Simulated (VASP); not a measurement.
# TiTeSe in VASP: work function with PBE

Aim: the work function of TiTeSe with PBE.

All numbers are computed with VASP 6.6.1; they aren't measurements. Logs are shortened: lines on timing, memory, paths and dates and some standing lists are left out, and cuts for length are marked.

### 1 The cell of the first run

The cell holds a slab with vacuum, 12 atoms: a = 3.685 Å, b = 6.635 Å, c = 26.702 Å, α = 90.00°, β = 90.00°, γ = 90.00°.

### 2 Work function, PBE (the (1 0 0) slab of TiTeSe, cut from the database cell, not relaxed)

Input file INCAR:

```
SYSTEM = TiTeSe
  PREC = Accurate
  ENCUT = 520
  EDIFF = 1E-7
  ISMEAR = 0
  SIGMA = 0.05
  LREAL = .FALSE.
  LASPH = .TRUE.
  NELM = 100
  ALGO = Normal
  ISIF = 2
  LWAVE = .FALSE.
  LCHARG = .TRUE.
  LDIPOL = .TRUE.
  IDIPOL = 3
  DIPOL = 0.5 0.5 0.500
  GGA = PE
  LELF = .TRUE.
  LVHAR = .TRUE.
  LVACPOTAV = .TRUE.
```

Input file KPOINTS:

```
regular mesh
0
G
  7 4 1
  0 0 0
```

Input file POSCAR:

```
TiTeSe
1.0
    3.6851279116      0.0000000000      0.0000000000
    0.0000000000      6.6347506049      0.0000000000
    0.0000000000      0.0000000000     26.7018527334
Te Ti Se
4 4 4
Direct
    0.0000000050      0.7483320600      0.2808793860
    0.5000000050      0.7483320600      0.4003997211
    0.0000000050      0.7483320600      0.5199200563
    0.5000000050      0.7483320600      0.6394403914
    0.5000000000      0.0212846100      0.3207194973
    0.0000000000      0.0212846100      0.4402398324
    0.5000000000      0.0212846100      0.5597601676
    0.0000000000      0.0212846100      0.6792805027
    0.9999999950      0.2303823200      0.3605596086
    0.4999999950      0.2303823200      0.4800799437
    0.9999999950      0.2303823200      0.5996002789
    0.4999999950      0.2303823200      0.7191206140
```

Potentials or basis: VASP PAW PBE potentials, release 64 (Te, Ti_sv, Se).

Launch:

```console
$ cat potpaw_PBE.64/Te/POTCAR potpaw_PBE.64/Ti_sv/POTCAR potpaw_PBE.64/Se/POTCAR > POTCAR
$ mpirun -np 1 vasp_std > vasp.out
```

OUTCAR:

```text
SYSTEM = TiTeSe
   PREC = Accurate
   ENCUT = 520
   EDIFF = 1E-7
   ISMEAR = 0
   LREAL = .FALSE.
   LASPH = .TRUE.
   NELM = 100
   ISIF = 2
   GGA = PE

 ion  position               nearest neighbor table
   1  0.000  0.748  0.281-   5 2.79   5 2.79
   2  0.500  0.748  0.400-   6 2.79   5 2.79   6 2.79
   3  0.000  0.748  0.520-   7 2.79   7 2.79   6 2.79
   4  0.500  0.748  0.639-   8 2.79   7 2.79   8 2.79
   5  0.500  0.021  0.321-   9 2.54   9 2.54   1 2.79   2 2.79   1 2.79
   6  0.000  0.021  0.440-  10 2.54   9 2.54  10 2.54   2 2.79   2 2.79   3 2.79
   7  0.500  0.021  0.560-  11 2.54  11 2.54  10 2.54   3 2.79   4 2.79   3 2.79
   8  0.000  0.021  0.679-  12 2.54  11 2.54  12 2.54   4 2.79   4 2.79
   9  1.000  0.230  0.361-   5 2.54   6 2.54   5 2.54
  10  0.500  0.230  0.480-   6 2.54   6 2.54   7 2.54
  11  1.000  0.230  0.600-   7 2.54   8 2.54   7 2.54
  12  0.500  0.230  0.719-   8 2.54   8 2.54

  LATTYP: Found a simple orthorhombic cell.
 ALAT       =     3.6851279116
 B/A-ratio  =     1.8004125675
 C/A-ratio  =     7.2458414942

  Lattice vectors:

 A1 = (   3.6851279116,   0.0000000000,   0.0000000000)
 A2 = (   0.0000000000,   6.6347506049,   0.0000000000)
 A3 = (   0.0000000000,   0.0000000000,  26.7018527334)

Analysis of symmetry for initial positions (statically):
=====================================================================
 Subroutine PRICEL returns:
 Original cell was already a primitive cell.

 Routine SETGRP: Setting up the symmetry group for a
 simple orthorhombic supercell.

 Subroutine GETGRP returns: Found  2 space group operations
 (whereof  2 operations were pure point group operations)
 out of a pool of  8 trial point group operations.

The static configuration has the point symmetry C_1h.

Analysis of symmetry for dynamics (positions and initial velocities):
=====================================================================
 Subroutine PRICEL returns:
 Original cell was already a primitive cell.

 Routine SETGRP: Setting up the symmetry group for a
 simple orthorhombic supercell.

 Subroutine GETGRP returns: Found  2 space group operations
 (whereof  2 operations were pure point group operations)
 out of a pool of  8 trial point group operations.

The dynamic configuration has the point symmetry C_1h.

 Subroutine INISYM returns: Found  2 space group operations
 (whereof  2 operations are pure point group operations),
 and found     1 'primitive' translations

----------------------------------------------------------------------------------------

                                     Primitive cell

  volume of cell :     652.8578

  direct lattice vectors                    reciprocal lattice vectors
     3.685127912  0.000000000  0.000000000     0.271361001  0.000000000  0.000000000
     0.000000000  6.634750605  0.000000000     0.000000000  0.150721566  0.000000000
     0.000000000  0.000000000 26.701852733     0.000000000  0.000000000  0.037450585

  length of vectors
     3.685127912  6.634750605 26.701852733     0.271361001  0.150721566  0.037450585

  position of ions in fractional coordinates (direct lattice)
     0.000000005  0.748332060  0.280879386
     0.500000005  0.748332060  0.400399721
     0.000000005  0.748332060  0.519920056
     0.500000005  0.748332060  0.639440391
     0.500000000  0.021284610  0.320719497
     0.000000000  0.021284610  0.440239832
     0.500000000  0.021284610  0.559760168
     0.000000000  0.021284610  0.679280503
     0.999999995  0.230382320  0.360559609
     0.499999995  0.230382320  0.480079944
     0.999999995  0.230382320  0.599600279
     0.499999995  0.230382320  0.719120614

  ion indices of the primitive-cell ions
   primitive index   ion index
                 1           1
                 2           2
                 3           3
                 4           4
                 5           5
                 6           6
                 7           7
                 8           8
                 9           9
                10          10
                11          11
                12          12

----------------------------------------------------------------------------------------

 KPOINTS: regular mesh

Automatic generation of k-mesh.
 Grid dimensions read from file:
 generate k-points for:    7    4    1

 Generating k-lattice:

  Cartesian coordinates                     Fractional coordinates (reciprocal lattice)
     0.038765857  0.000000000  0.000000000     0.142857143  0.000000000  0.000000000
     0.000000000  0.037680391  0.000000000     0.000000000  0.250000000  0.000000000
     0.000000000  0.000000000  0.037450585     0.000000000  0.000000000  1.000000000

  Length of vectors
     0.038765857  0.037680391  0.037450585

  Shift w.r.t. Gamma in fractional coordinates (k-lattice)
     0.000000000  0.000000000  0.000000000

 Subroutine IBZKPT returns following result:
 ===========================================

 Found     12 irreducible k-points:

 Following reciprocal coordinates:
            Coordinates               Weight
  0.000000  0.000000  0.000000      1.000000
  0.142857  0.000000  0.000000      2.000000
  0.285714  0.000000  0.000000      2.000000
  0.428571  0.000000  0.000000      2.000000
  0.000000  0.250000  0.000000      2.000000
  0.142857  0.250000  0.000000      4.000000
  0.285714  0.250000  0.000000      4.000000
  0.428571  0.250000  0.000000      4.000000
  0.000000  0.500000  0.000000      1.000000
  0.142857  0.500000  0.000000      2.000000
  0.285714  0.500000  0.000000      2.000000
  0.428571  0.500000  0.000000      2.000000
   k-points           NKPTS =     12   k-points in BZ     NKDIM =     12   number of bands    NBANDS=     57
   number of dos      NEDOS =    301   number of ions     NIONS =     12
   total plane-waves  NPLWV = 280000
   dimension x,y,z NGX =    28 NGY =   50 NGZ =  200
   dimension x,y,z NGXF=    56 NGYF=  100 NGZF=  400
   ions per type =               4   4   4
   NGX,Y,Z   is equivalent  to a cutoff of  12.63, 12.53, 12.45 a.u.
   NGXF,Y,Z  is equivalent  to a cutoff of  25.26, 25.06, 24.90 a.u.
 SYSTEM =  TiTeSe
   PREC   = accura    normal or accurate (medium, high low for compatibility)
   ISTART =      0    job   : 0-new  1-cont  2-samecut
   ICHARG =      2    charge: 1-file 2-atom 10-const
   ISPIN  =      1    spin polarized calculation?
   LNONCOLLINEAR =      F non collinear calculations
   LSORBIT =      F    spin-orbit coupling
   LASPH  =      T    aspherical Exc in radial PAW
   ENCUT  =  520.0 eV  38.22 Ry    6.18 a.u.   6.85 12.34 49.65*2*pi/ulx,y,z
   NELM   =    100;   NELMIN=  2; NELMDL= -5     # of ELM steps
   EDIFF  = 0.1E-06   stopping-criterion for ELM
   LREAL  =      F    real-space projection
   EDIFFG = 0.1E-05   stopping-criterion for IOM
   NSW    =      0    number of steps for IOM
   IBRION =     -1    ionic relax: 0-MD 1-quasi-New 2-CG
   NFREE  =      0    steps in history (QN), initial steepest desc. (CG)
   ISIF   =      2    stress and relaxation
   ISYM   =      2    0-nonsym 1-usesym 2-fastsym
   POTIM  = 0.5000    time-step for ionic-motion
   TEBEG  =    0.0;   TEEND  =   0.0 temperature during run
   PSTRESS=    0.0 pullay stress
   NELECT =      96.0000    total number of electrons
   NUPDOWN=      -1.0000    fix difference up-down
   EMIN   =  10.00;   EMAX   =-10.00  energy-range for DOS
   EFERMI =   0.00;   METHOD = LEGACY
   ISMEAR =     0;   SIGMA  =   0.05  broadening in eV -4-tet -1-fermi 0-gaus
   EFERMI_NEDOS =   21; number of points for ismear=-14 and -15
   IALGO  =     38    algorithm
   IMIX   =      4    mixing-type and parameters
     AMIX     =   0.40;   BMIX     =  1.00
     AMIX_MAG =   1.60;   BMIX_MAG =  1.00
  volume/ion in A,a.u.               =      54.40       367.14
  Fermi-wavevector in a.u.,A,eV,Ry     =   0.864090  1.632894 10.158814  0.746652
  Thomas-Fermi vector in A             =   1.982136
   LORBIT       =      0    0 simple, 1 ext, 2 COOP (PROOUT), +10 PAW based schemes
   GGA     = PE    functional components
   LHFCALC =     F    Hartree Fock is set to
   AEXX    =    0.0000 exact exchange contribution
   IVDW    =     0    specifies the selected vdW correction
   LEPSILON=     F    determine dielectric tensor
   LRPA    =     F    only Hartree local field effects (RPA)
 non-spin polarized calculation
 Gauss-broadening in eV      SIGMA  =   0.05
  energy-cutoff  :      520.00
  volume of cell :      652.86
 maximum number of plane-waves:     17664
 NGX is ok and might be reduce to    28
   NGX = 13   NGY = 25   NGZ = 99

 dipolmoment           0.000000      0.000000     -0.004172 electrons x Angstroem

 number of electron      95.9999981 magnetization

 dipolmoment           0.000000      0.000000      0.048970 electrons x Angstroem

 Free energy of the ion-electron system (eV)
  ---------------------------------------------------
  ext. energy  EPLUGINS =         0.00000000
  ---------------------------------------------------
  free energy    TOTEN  =       -67.16325930 eV

  energy without entropy =      -67.15618516  energy(sigma->0) =      -67.15972223

 E-fermi :  -0.0402     XC(G=0):  -5.1274

 val. band max:       -0.0677016904   @ k =   0.4286   0.5000   0.0000
 cond. band min:      -0.0305150495   @ k =   0.0000   0.2500   0.0000
 fundamental gap:      0.0371866409
 Fermi energy:        -0.0401976946

 k-point     1 :       0.0000    0.0000    0.0000
  band No.  band energies     occupation
      1     -57.8452      2.00000
      2     -57.8426      2.00000
      3     -57.7862      2.00000
      4     -57.7477      2.00000
      5     -34.2002      2.00000
      6     -34.1703      2.00000
[... 49 lines left out ...]
     56       1.0132      0.00000
     57       1.0715      0.00000

 k-point     2 :       0.1429    0.0000    0.0000
  band No.  band energies     occupation
      1     -57.8448      2.00000
      2     -57.8422      2.00000
      3     -57.7858      2.00000
      4     -57.7473      2.00000
      5     -34.1995      2.00000
      6     -34.1696      2.00000
[... 49 lines left out ...]
     56       1.1125      0.00000
     57       1.1272      0.00000

 k-point     3 :       0.2857    0.0000    0.0000
  band No.  band energies     occupation
      1     -57.8439      2.00000
      2     -57.8413      2.00000
      3     -57.7849      2.00000
      4     -57.7465      2.00000
      5     -34.1981      2.00000
      6     -34.1681      2.00000
[... 474 lines left out ...]
      1     -57.8439      2.00000
      2     -57.8413      2.00000
      3     -57.7849      2.00000
      4     -57.7465      2.00000
      5     -34.1981      2.00000
      6     -34.1681      2.00000
[... 49 lines left out ...]
     56       0.9862      0.00000
     57       1.0963      0.00000

 k-point    12 :       0.4286    0.5000    0.0000
  band No.  band energies     occupation
      1     -57.8432      2.00000
      2     -57.8406      2.00000
      3     -57.7842      2.00000
      4     -57.7457      2.00000
      5     -34.1970      2.00000
      6     -34.1669      2.00000
[... 49 lines left out ...]
     56       1.0847      0.00000
     57       1.1348      0.00000

------------------------ aborting loop because EDIFF is reached ----------------------------------------

  FORCE on cell =-STRESS in cart. coord.  units (eV):
  Direction    XX          YY          ZZ          XY          YZ          ZX
  --------------------------------------------------------------------------------------
  -------------------------------------------------------------------------------------
  Total       -5.6598821     -1.1024759     -1.5102931      0.0000000     -0.3000551      0.0000000
  in kB      -13.8899091     -2.7055847     -3.7064082      0.0000000     -0.7363648      0.0000000
  external PRESSURE =      -6.7673007 kB  Pullay stress =       0.0000000 kB

 VOLUME and BASIS-vectors are now :
 -----------------------------------------------------------------------------
  energy-cutoff  :      520.00
  volume of cell :      652.86
      direct lattice vectors                 reciprocal lattice vectors
     3.685127912  0.000000000  0.000000000     0.271361001  0.000000000  0.000000000
     0.000000000  6.634750605  0.000000000     0.000000000  0.150721566  0.000000000
     0.000000000  0.000000000 26.701852733     0.000000000  0.000000000  0.037450585

 POSITION                                       TOTAL-FORCE (eV/Angst)
 -----------------------------------------------------------------------------------
      0.00000      4.96500      7.50000         0.000000      0.853467     -0.123907
      1.84256      4.96500     10.69141         0.000000      0.133726     -0.201923
      0.00000      4.96500     13.88283         0.000000     -0.194248     -0.073405
      1.84256      4.96500     17.07424         0.000000     -0.445144      0.368166
      1.84256      0.14122      8.56380         0.000000     -1.324039      0.584331
      0.00000      0.14122     11.75522         0.000000     -0.054248      0.182497
      1.84256      0.14122     14.94663         0.000000      0.014031     -0.297950
      0.00000      0.14122     18.13805         0.000000      1.580042     -0.201688
      3.68513      1.52853      9.62761         0.000000      0.272357     -0.401390
      1.84256      1.52853     12.81902         0.000000      0.198326      0.138694
      3.68513      1.52853     16.01044         0.000000      0.009057      0.349779
      1.84256      1.52853     19.20185         0.000000     -1.043329     -0.323204
 -----------------------------------------------------------------------------------
    total drift:                                0.000004     -0.000789     -0.000436

  FREE ENERGIE OF THE ION-ELECTRON SYSTEM (eV)
  ---------------------------------------------------
  free  energy   TOTEN  =       -67.1632593043 eV

  energy  without entropy=      -67.1561851596  energy(sigma->0) =      -67.15972223

 vacuum level on the upper side and lower side of the slab         5.121         4.759
```

It took 25 min on 1 thread of Intel Xeon 6975P-C (Granite Rapids), shared host; peak memory 0.77 GiB.

Results:

* Free energy: -67.1633 eV
* Largest force: 1.593 eV/Å
* Band gap on the k mesh: none (metal or under the smearing width)
* Work function of the upper face: 5.16 eV
* Work function of the lower face: 4.80 eV

Forces in eV/Å, atoms in the order of the input:
```
Te   0.000  0.853 -0.124
Te   0.000  0.134 -0.202
Te   0.000 -0.194 -0.073
Te   0.000 -0.445  0.368
Ti   0.000 -1.324  0.584
Ti   0.000 -0.054  0.182
Ti   0.000  0.014 -0.298
Ti   0.000  1.580 -0.202
Se   0.000  0.272 -0.401
Se   0.000  0.198  0.139
Se   0.000  0.009  0.350
Se   0.000 -1.043 -0.323
```

Levels at points of the mesh, in eV from the Fermi level:
```csv
k point,band 46,band 47,band 48,band 49,band 50,band 51
"(0.00, 0.00, 0.00)",-0.27,-0.17,0.06,0.18,0.22,0.35
"(0.00, 0.50, 0.00)",-0.45,-0.16,-0.03,0.15,0.24,0.34
```
